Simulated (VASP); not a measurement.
# Si4C4O in VASP: a series of runs

Runs on Si4C4O. Level: PBE. Tasks: single point.

Everything below comes from runs of VASP 6.6.1. Logs are shortened: lines on timing, memory, paths and dates and some standing lists are left out, and cuts for length are marked.

**1. The cell of the first run**

The cell holds a slab with vacuum, 9 atoms: a = 3.097 Å, b = 4.379 Å, c = 20.133 Å, α = 90.00°, β = 90.00°, γ = 90.00°.

**2. Single point, PBE, collinear spin, ferromagnetic start**

Input file INCAR:

```
SYSTEM = Si4C4O
PREC = Accurate
ENCUT = 520
EDIFF = 1E-6
ISMEAR = 0
SIGMA = 0.05
LREAL = .FALSE.
LASPH = .TRUE.
NELM = 200
ALGO = Normal
ISIF = 2
LWAVE = .FALSE.
LCHARG = .FALSE.
ISPIN = 2
MAGMOM = 0 0 0 0 0 0 0 0 2
LORBIT = 11
LDIPOL = .TRUE.
IDIPOL = 3
DIPOL = 0.5 0.5 0.332
GGA = PE
NBANDS = 33
GGA_COMPAT = .FALSE.
NELMDL = -8
```

Input file KPOINTS:

```
Automatic mesh
0
G
  9 6 1
  0 0 0
```

Input file POSCAR:

```
Si4C4O
1.0
    3.0967389898      0.0000000000      0.0000000000
    0.0000000000      4.3794502785      0.0000000000
    0.0000000000      0.0000000000     20.1332077354
Si C O
4 4 1
Direct
    0.5000000000      0.5000000000      0.1986767361
    0.0000000000      0.0000000000      0.2755829855
    0.5000000000      0.4971399429      0.3554907314
    0.0000000000      0.9498901297      0.4168952609
    0.0000000000      0.2500000000      0.1986767361
    0.5000000000      0.7500000000      0.2755829855
    0.0000000000      0.2559422922      0.3541649494
    0.5000000000      0.7547377184      0.4288043837
    1.0000000000      1.5880710517      0.4871277375
```

Potentials or basis: VASP PAW PBE potentials, release 64 (Si, C, O).

Started as:

```
$ cat potpaw_PBE.64/Si/POTCAR potpaw_PBE.64/C/POTCAR potpaw_PBE.64/O/POTCAR > POTCAR
$ mpirun -np 1 vasp_std > vasp.out
```

OUTCAR:

```text
SYSTEM = Si4C4O
   PREC = Accurate
   ENCUT = 520
   EDIFF = 1E-6
   ISMEAR = 0
   LREAL = .FALSE.
   LASPH = .TRUE.
   NELM = 200
   ISIF = 2
   ISPIN = 2
   LORBIT = 11
   GGA = PE
   NELMDL = -8

 ion  position               nearest neighbor table
   1  0.500  0.500  0.199-   5 1.90   5 1.90   6 1.90   2 3.10   2 3.10   2 3.10   2 3.10
   2  0.000  0.000  0.276-   6 1.90   6 1.90   5 1.90   7 1.94   4 2.85   1 3.10   1 3.10   1 3.10
                             1 3.10   3 3.12   3 3.12   3 3.14   3 3.14
   3  0.500  0.497  0.355-   8 1.86   7 1.87   7 1.87   6 1.95   4 2.80   4 2.80   4 3.11   4 3.11
                             2 3.12   2 3.12   2 3.14   2 3.14
   4  0.000  0.950  0.417-   8 1.78   8 1.78   7 1.84   9 2.12   3 2.80   3 2.80   2 2.85   3 3.11
                             3 3.11
   5  0.000  0.250  0.199-   1 1.90   1 1.90   2 1.90
   6  0.500  0.750  0.276-   2 1.90   2 1.90   1 1.90   3 1.95
   7  0.000  0.256  0.354-   4 1.84   3 1.87   3 1.87   2 1.94
   8  0.500  0.755  0.429-   4 1.78   4 1.78   3 1.86
   9  0.000  0.588  0.487-   4 2.12

  LATTYP: Found a simple orthorhombic cell.
 ALAT       =     3.0967389898
 B/A-ratio  =     1.4142135624
 C/A-ratio  =     6.5014222386

  Lattice vectors:

 A1 = (   3.0967389898,   0.0000000000,   0.0000000000)
 A2 = (   0.0000000000,   4.3794502785,   0.0000000000)
 A3 = (   0.0000000000,   0.0000000000,  20.1332077354)

Analysis of symmetry for initial positions (statically):
=====================================================================
 Subroutine PRICEL returns:
 Original cell was already a primitive cell.

 Routine SETGRP: Setting up the symmetry group for a
 simple orthorhombic supercell.

 Subroutine GETGRP returns: Found  2 space group operations
 (whereof  2 operations were pure point group operations)
 out of a pool of  8 trial point group operations.

The static configuration has the point symmetry C_1h.

Analysis of symmetry for dynamics (positions and initial velocities):
=====================================================================
 Subroutine PRICEL returns:
 Original cell was already a primitive cell.

 Routine SETGRP: Setting up the symmetry group for a
 simple orthorhombic supercell.

 Subroutine GETGRP returns: Found  2 space group operations
 (whereof  2 operations were pure point group operations)
 out of a pool of  8 trial point group operations.

The dynamic configuration has the point symmetry C_1h.

Analysis of structural, dynamic, and magnetic symmetry:
=====================================================================
 Subroutine PRICEL returns:
 Original cell was already a primitive cell.

 Routine SETGRP: Setting up the symmetry group for a
 simple orthorhombic supercell.

 Subroutine GETGRP returns: Found  2 space group operations
 (whereof  2 operations were pure point group operations)
 out of a pool of  8 trial point group operations.

The overall configuration has the point symmetry C_1h.

 Subroutine INISYM returns: Found  2 space group operations
 (whereof  2 operations are pure point group operations),
 and found     1 'primitive' translations

----------------------------------------------------------------------------------------

                                     Primitive cell

  volume of cell :     273.0469

  direct lattice vectors                    reciprocal lattice vectors
     3.096738990  0.000000000  0.000000000     0.322920338  0.000000000  0.000000000
     0.000000000  4.379450279  0.000000000     0.000000000  0.228339160  0.000000000
     0.000000000  0.000000000 20.133207735     0.000000000  0.000000000  0.049669184

  length of vectors
     3.096738990  4.379450279 20.133207735     0.322920338  0.228339160  0.049669184

  position of ions in fractional coordinates (direct lattice)
     0.500000000  0.500000000  0.198676736
     0.000000000  0.000000000  0.275582986
     0.500000000  0.497139943  0.355490731
     0.000000000  0.949890130  0.416895261
     0.000000000  0.250000000  0.198676736
     0.500000000  0.750000000  0.275582986
[... 57 lines left out ...]
 cond. band min:      -1.2433683362   @ k =   0.4444   0.1667   0.0000
 fundamental gap:      0.0712549110
 Fermi energy:        -1.2645862977

 spin component 1

 k-point     1 :       0.0000    0.0000    0.0000
  band No.  band energies     occupation
      1     -18.8074      1.00000
      2     -16.8424      1.00000
      3     -15.0010      1.00000
      4     -12.9154      1.00000
      5     -12.3268      1.00000
      6      -9.6957      1.00000
[... 669 lines left out ...]
     30       6.4208      0.00000
     31       6.6500      0.00000
 Fermi energy:        -1.2645862977

 spin component 2

 k-point     1 :       0.0000    0.0000    0.0000
  band No.  band energies     occupation
      1     -18.6599      1.00000
      2     -16.8110      1.00000
      3     -14.9799      1.00000
      4     -12.9084      1.00000
      5     -12.3323      1.00000
      6      -9.7028      1.00000
[... 669 lines left out ...]
     30       6.4346      0.00000
     31       6.6579      0.00000
 [bands above 31 left out]

------------------------ aborting loop because EDIFF is reached ----------------------------------------

 vacuum level on the upper side and lower side of the slab       (xc-potential included)         1.275        -1.274

  FORCE on cell =-STRESS in cart. coord.  units (eV):
  Direction    XX          YY          ZZ          XY          YZ          ZX
  --------------------------------------------------------------------------------------
  -------------------------------------------------------------------------------------
  Total       -0.3839904     -4.3662413     -1.9111187      0.0000000      2.7970497      0.0000000
  in kB       -2.2531688    -25.6201188    -11.2140135      0.0000000     16.4124568      0.0000000
  external PRESSURE =     -13.0291004 kB  Pullay stress =       0.0000000 kB

 VOLUME and BASIS-vectors are now :
 -----------------------------------------------------------------------------
  energy-cutoff  :      520.00
  volume of cell :      273.05
      direct lattice vectors                 reciprocal lattice vectors
     3.096738990  0.000000000  0.000000000     0.322920338  0.000000000  0.000000000
     0.000000000  4.379450279  0.000000000     0.000000000  0.228339160  0.000000000
     0.000000000  0.000000000 20.133207735     0.000000000  0.000000000  0.049669184

 POSITION                                       TOTAL-FORCE (eV/Angst)
 -----------------------------------------------------------------------------------
      1.54837      2.18973      4.00000         0.000000     -2.826860      1.769279
      0.00000      0.00000      5.54837         0.000000      0.333143     -1.113964
      1.54837      2.17720      7.15717         0.000000     -0.069656     -0.776184
      0.00000      4.16000      8.39344         0.000000     -0.174372      1.954787
      0.00000      1.09486      4.00000         0.000000      1.804453     -0.439323
      1.54837      3.28459      5.54837         0.000000      0.714375      0.050814
      0.00000      1.12089      7.13048         0.000000     -0.323173     -0.209471
      1.54837      3.30534      8.63321         0.000000     -0.021012     -1.252309
      0.00000      2.57543      9.80744         0.000000      0.563101      0.016372
 -----------------------------------------------------------------------------------
    total drift:                                0.000000      0.000131      0.000499

  FREE ENERGIE OF THE ION-ELECTRON SYSTEM (eV)
  ---------------------------------------------------
  free  energy   TOTEN  =       -58.0800197094 eV

  energy  without entropy=      -58.0782762115  energy(sigma->0) =      -58.07914796

 vacuum level on the upper side and lower side of the slab         6.172         3.572

 total charge

# of ion       s       p       d       tot
------------------------------------------
    1        0.750   0.841   0.000   1.591
    2        0.705   0.925   0.000   1.629
    3        0.707   0.956   0.000   1.663
    4        0.744   0.916   0.000   1.661
    5        0.857   1.529   0.000   2.386
    6        0.845   1.649   0.000   2.494
    7        0.852   1.691   0.000   2.542
    8        0.847   1.585   0.000   2.433
    9        1.618   3.123   0.000   4.741
--------------------------------------------------
tot          7.926  13.215   0.000  21.141

 magnetization (x)

# of ion       s       p       d       tot
------------------------------------------
    1        0.007   0.020   0.000   0.027
    2        0.000   0.000   0.000   0.000
    3       -0.000   0.000   0.000   0.000
    4       -0.000   0.004   0.000   0.004
    5       -0.001  -0.012   0.000  -0.013
    6       -0.001  -0.002   0.000  -0.002
    7       -0.000  -0.002   0.000  -0.003
    8       -0.010  -0.030   0.000  -0.039
    9       -0.000   0.126   0.000   0.126
--------------------------------------------------
tot         -0.005   0.105   0.000   0.099
```

Run time: 12 min. Hardware: 1 thread of Intel Xeon 6975P-C, shared host; peak memory 0.61 GiB.

Results:

```yaml
Free_energy: -58.0800 eV
Largest_force: 3.335 eV/Å
Net_moment: 0.11 μB per cell
Site_moments: Si +0.03, +0.00; C -0.01, -0.00, -0.04; O +0.13 μB
Valence_electrons_inside_the_program's_atomic_spheres: Si 1.59, 1.63, 1.66; C 2.39, 2.49, 2.54, 2.43; O 4.74
```

Forces on the atoms (eV/Å):
```
Si   0.000 -2.827  1.769
Si   0.000  0.333 -1.114
Si   0.000 -0.070 -0.776
Si   0.000 -0.174  1.955
C    0.000  1.804 -0.439
C    0.000  0.714  0.051
C    0.000 -0.323 -0.209
C    0.000 -0.021 -1.252
O    0.000  0.563  0.016
```

**3. Single point, PBE, collinear spin, ferromagnetic start**

Input file INCAR:

```
ALGO = Normal ; DIPOL = 0.5 0.5 0.329
EDIFF = 1E-6 ; ENCUT = 520
GGA = PE ; GGA_COMPAT = F
IDIPOL = 3 ; ISIF = 2
ISMEAR = 0 ; ISPIN = 2
LASPH = T ; LCHARG = T
LDIPOL = T ; LELF = T
LORBIT = 11 ; LREAL = F
LVACPOTAV = T ; LVHAR = T
LWAVE = F ; MAGMOM = 0 0 0 0 0 0 0 0 2
NBANDS = 33 ; NELM = 200
NELMDL = -8 ; PREC = Accurate
SIGMA = 0.05
```

Input file KPOINTS:

```
k-points
0
Gamma
  9 6 1
```

POSCAR, as its differences from that of step 2:

```diff
@@ -16,2 +16,2 @@
     0.5000000000      0.7547377184      0.4288043837
-    1.0000000000      1.5880710517      0.4871277375
+    0.5000000000      1.2547377184      0.4536303892
```

Potentials or basis: VASP PAW PBE potentials, release 64 (Si, C, O).

Started as:

```
$ cat potpaw_PBE.64/Si/POTCAR potpaw_PBE.64/C/POTCAR potpaw_PBE.64/O/POTCAR > POTCAR
$ mpirun -np 1 vasp_std > vasp.out
```

It took 10 min on 1 thread of AMD EPYC 9R45 (Zen 5), shared host; peak memory 0.58 GiB.

It converged, with:

```
Free energy                                           : -59.1784 eV
Largest force                                         : 5.288 eV/Å
Net moment                                            : 0.11 μB per cell
Site moments                                          : Si -0.05, -0.00, +0.00; C +0.13, +0.01, +0.02, -0.04; O +0.00 μB
Valence electrons inside the program's atomic spheres : Si 1.60, 1.64, 1.63; C 2.38, 2.50, 2.55, 2.46; O 4.81
```

Forces on the atoms (eV/Å):
```
Si   0.000 -2.635  1.625
Si   0.000  0.833 -0.719
Si   0.000 -2.287 -0.295
Si   0.000  4.240  3.160
C    0.000  1.988 -0.474
C    0.000  0.570 -0.361
C    0.000 -0.457 -3.283
C    0.000 -2.264  0.331
O    0.000  0.014  0.016
```

Levels at points of the mesh, in eV from the Fermi level:
Spin up:
| k point | band 15 | band 16 | band 17 | band 18 | band 19 | band 20 | band 21 | band 22 | band 23 | band 24 |
| --- | --- | --- | --- | --- | --- | --- | --- | --- | --- | --- |
| (0.00, 0.00, 0.00) | -1.52 | -1.43 | -1.12 | -0.60 | -0.51 | 1.18 | 1.50 | 2.49 | 3.73 | 4.51 |
| (0.00, 0.50, 0.00) | -1.64 | -1.50 | -0.90 | -0.90 | -0.69 | -0.31 | 0.77 | 3.93 | 4.05 | 4.92 |
Spin down:
```csv
k point,band 17,band 18,band 19,band 20,band 21,band 22
"(0.00, 0.00, 0.00)",-1.07,-0.46,-0.42,1.16,1.45,2.47
"(0.00, 0.50, 0.00)",-0.87,-0.86,-0.44,-0.33,0.53,3.93
```

**4. Single point, PBE, collinear spin, ferromagnetic start**

Input file INCAR:

```
PREC = Accurate ; ENCUT = 520
EDIFF = 1E-6 ; ISMEAR = 0
SIGMA = 0.05 ; LREAL = F
LASPH = T ; NELM = 200
ALGO = Normal ; ISIF = 2
LWAVE = F ; LCHARG = F
ISPIN = 2 ; MAGMOM = 0 0 0 0 0 0 0 0 2
LORBIT = 11 ; LDIPOL = T
IDIPOL = 3 ; DIPOL = 0.5 0.5 0.334
GGA = PE ; NBANDS = 33
GGA_COMPAT = F ; NELMDL = -8
```

Input file KPOINTS:

```
Automatic mesh
0
Gamma
  9 6 1
```

POSCAR, as its differences from that of step 3:

```diff
@@ -16,2 +16,2 @@
     0.5000000000      0.7547377184      0.4288043837
-    0.5000000000      1.2547377184      0.4536303892
+    0.5000000000      0.7547377184      0.4987057602
```

Started as:

```
$ cat potpaw_PBE.64/Si/POTCAR potpaw_PBE.64/C/POTCAR potpaw_PBE.64/O/POTCAR > POTCAR
$ mpirun -np 1 vasp_std > vasp.out
```

Run time: 18 min. Hardware: 1 thread of AMD EPYC 9R45 (Zen 5), shared host; peak memory 0.58 GiB.

The run converged. Its results:

* Free energy: -59.5643 eV
* Largest force: 3.164 eV/Å
* Net moment: -0.24 μB per cell
* Site moments: Si -0.06, -0.00, +0.00; C +0.01, -0.00, +0.00, -0.01; O -0.09 μB
* Valence electrons inside the program's atomic spheres: Si 1.60, 1.62, 1.68, 1.70; C 2.38, 2.49, 2.54, 2.58; O 4.92

Forces on the atoms (eV/Å):
```
Si   0.000 -2.770  1.531
Si   0.000  0.309 -1.285
Si   0.000 -0.793 -1.118
Si   0.000  1.717 -0.356
C    0.000  1.653 -0.117
C    0.000  0.759  0.586
C    0.000 -0.400  0.229
C    0.000  0.162  0.296
O    0.000 -0.637  0.235
```

Levels at points of the mesh, in eV from the Fermi level:
Spin up:
```
           k point  band 15  band 16  band 17  band 18  band 19  band 20  band 21  band 22  band 23  band 24
(0.00, 0.00, 0.00)    -2.22    -1.17    -0.93    -0.28     0.28     0.42     0.90     1.40     3.41     4.20
(0.00, 0.50, 0.00)    -2.55    -1.52    -0.87    -0.26     0.09     0.48     1.22     2.76     3.48     4.50
```
Spin down:
| k point | band 16 | band 17 | band 18 | band 19 | band 20 | band 21 | band 22 | band 23 |
| --- | --- | --- | --- | --- | --- | --- | --- | --- |
| (0.00, 0.00, 0.00) | -1.16 | -0.94 | -0.32 | -0.01 | 0.43 | 0.69 | 1.38 | 3.36 |
| (0.00, 0.50, 0.00) | -1.53 | -0.85 | -0.29 | -0.21 | 0.20 | 1.21 | 2.77 | 3.45 |

**5. Single point, PBE, collinear spin, ferromagnetic start**

Input file INCAR:

```
SYSTEM = Si4C4O
  PREC = Accurate
  ENCUT = 520
  EDIFF = 1E-6
  ISMEAR = 0
  SIGMA = 0.05
  LREAL = .FALSE.
  LASPH = .TRUE.
  NELM = 200
  ALGO = Normal
  ISIF = 2
  LWAVE = .FALSE.
  LCHARG = .FALSE.
  ISPIN = 2
  MAGMOM = 0 0 0 0 0 0 0 0 2
  LORBIT = 11
  LDIPOL = .TRUE.
  IDIPOL = 3
  DIPOL = 0.5 0.5 0.331
  GGA = PE
  NBANDS = 33
  GGA_COMPAT = .FALSE.
  NELMDL = -8
```

Input file KPOINTS:

```
Automatic mesh
0
G
  9 6 1
  0 0 0
```

POSCAR, as its differences from that of step 4:

```diff
@@ -16,2 +16,2 @@
     0.5000000000      0.7547377184      0.4288043837
-    0.5000000000      0.7547377184      0.4987057602
+    1.0000000000      1.4214043851      0.4743397696
```

Started as:

```
$ cat potpaw_PBE.64/Si/POTCAR potpaw_PBE.64/C/POTCAR potpaw_PBE.64/O/POTCAR > POTCAR
$ mpirun -np 1 vasp_std > vasp.out
```

It took 45 min on 1 thread of AMD EPYC, shared host; peak memory 0.58 GiB.

The run converged. Its results:

```
Free energy                                           : -58.1607 eV
Largest force                                         : 4.452 eV/Å
Net moment                                            : 0.19 μB per cell
Site moments                                          : Si -0.03, +0.00, -0.00; C +0.07, +0.00, +0.02, -0.00; O +0.10 μB
Valence electrons inside the program's atomic spheres : Si 1.60, 1.64, 1.66; C 2.38, 2.50, 2.54, 2.44; O 4.72
```

Forces in eV/Å, atoms in the order of the input:
```
Si   0.000 -2.802  1.594
Si   0.000  0.638 -1.191
Si   0.000 -0.794 -0.728
Si   0.000  3.165  3.131
C    0.000  1.884 -0.440
C    0.000  0.570  0.016
C    0.000 -0.806 -1.886
C    0.000 -0.986 -0.499
O    0.000 -0.869  0.002
```

Levels at points of the mesh, in eV from the Fermi level:
Spin up:
```csv
k point,band 16,band 17,band 18,band 19,band 20,band 21,band 22,band 23
"(0.00, 0.00, 0.00)",-1.60,-0.88,-0.57,-0.35,0.03,1.05,1.65,3.57
"(0.00, 0.50, 0.00)",-1.52,-0.80,-0.77,-0.50,0.10,0.62,3.22,4.17
```
Spin down:
```tsv
k point	band 17	band 18	band 19	band 20	band 21	band 22
(0.00, 0.00, 0.00)	-0.85	-0.42	-0.25	0.14	1.04	1.64
(0.00, 0.50, 0.00)	-0.61	-0.52	-0.40	0.12	0.51	3.23
```

**6. Single point, PBE, collinear spin, ferromagnetic start**

Input file INCAR:

```
PREC = Accurate
ENCUT = 520
EDIFF = 1E-6
ISMEAR = 0
SIGMA = 0.05
LREAL = False
LASPH = True
NELM = 200
ALGO = Normal
ISIF = 2
LWAVE = False
LCHARG = False
ISPIN = 2
MAGMOM = 0 0 0 0 0 0 0 0 2
LORBIT = 11
LDIPOL = True
IDIPOL = 3
DIPOL = 0.5 0.5 0.330
GGA = PE
NBANDS = 33
GGA_COMPAT = False
NELMDL = -8
```

Input file KPOINTS:

```
Automatic mesh
0
Gamma
  9 6 1
```

POSCAR, as its differences from that of step 5:

```diff
@@ -16,2 +16,2 @@
     0.5000000000      0.7547377184      0.4288043837
-    1.0000000000      1.4214043851      0.4743397696
+    1.0000000000      1.2547377184      0.4705130088
```

Potentials or basis: VASP PAW PBE potentials, release 64 (Si, C, O).

Started as:

```
$ cat potpaw_PBE.64/Si/POTCAR potpaw_PBE.64/C/POTCAR potpaw_PBE.64/O/POTCAR > POTCAR
$ mpirun -np 1 vasp_std > vasp.out
```

It took 11 min on 1 thread of Intel Xeon Platinum 8488C (Sapphire Rapids), shared host; peak memory 0.61 GiB.

It converged, with:

- Free energy: -59.4717 eV
- Largest force: 4.876 eV/Å
- Band gap on the k mesh: zero (filled and empty bands overlap)
- Net moment: 2.00 μB per cell
- Site moments: Si +0.01, +0.02, +0.00, -0.00; C +0.09, +0.02, +0.13, +0.32; O +0.74 μB
- Valence electrons inside the program's atomic spheres: Si 1.60, 1.64, 1.67, 1.74; C 2.38, 2.49, 2.53, 2.48; O 4.86

Forces in eV/Å, atoms in the order of the input:
```
Si   0.000 -2.633  1.792
Si   0.000  0.490 -0.989
Si   0.000 -0.763  0.134
Si   0.000  2.486  4.195
C    0.000  1.801 -0.388
C    0.000  0.636 -0.375
C    0.000 -0.212 -2.431
C    0.000 -1.430 -2.011
O    0.000 -0.375  0.071
```

Levels at points of the mesh, in eV from the Fermi level:
Spin up:
```csv
k point,band 16,band 17,band 18,band 19,band 20,band 21,band 22,band 23,band 24,band 25
"(0.00, 0.00, 0.00)",-1.40,-1.01,-0.81,-0.69,-0.26,1.19,1.94,3.86,4.45,5.60
"(0.00, 0.50, 0.00)",-1.46,-1.12,-1.05,-0.62,-0.54,0.58,4.00,4.43,5.25,5.78
```
Spin down:
| k point | band 14 | band 15 | band 16 | band 17 | band 18 | band 19 | band 20 | band 21 | band 22 | band 23 |
| --- | --- | --- | --- | --- | --- | --- | --- | --- | --- | --- |
| (0.00, 0.00, 0.00) | -1.40 | -1.18 | -1.12 | -0.63 | 0.04 | 0.23 | 0.70 | 1.48 | 2.07 | 3.95 |
| (0.00, 0.50, 0.00) | -1.94 | -1.65 | -1.33 | -0.44 | 0.06 | 0.30 | 0.42 | 0.95 | 4.12 | 4.53 |
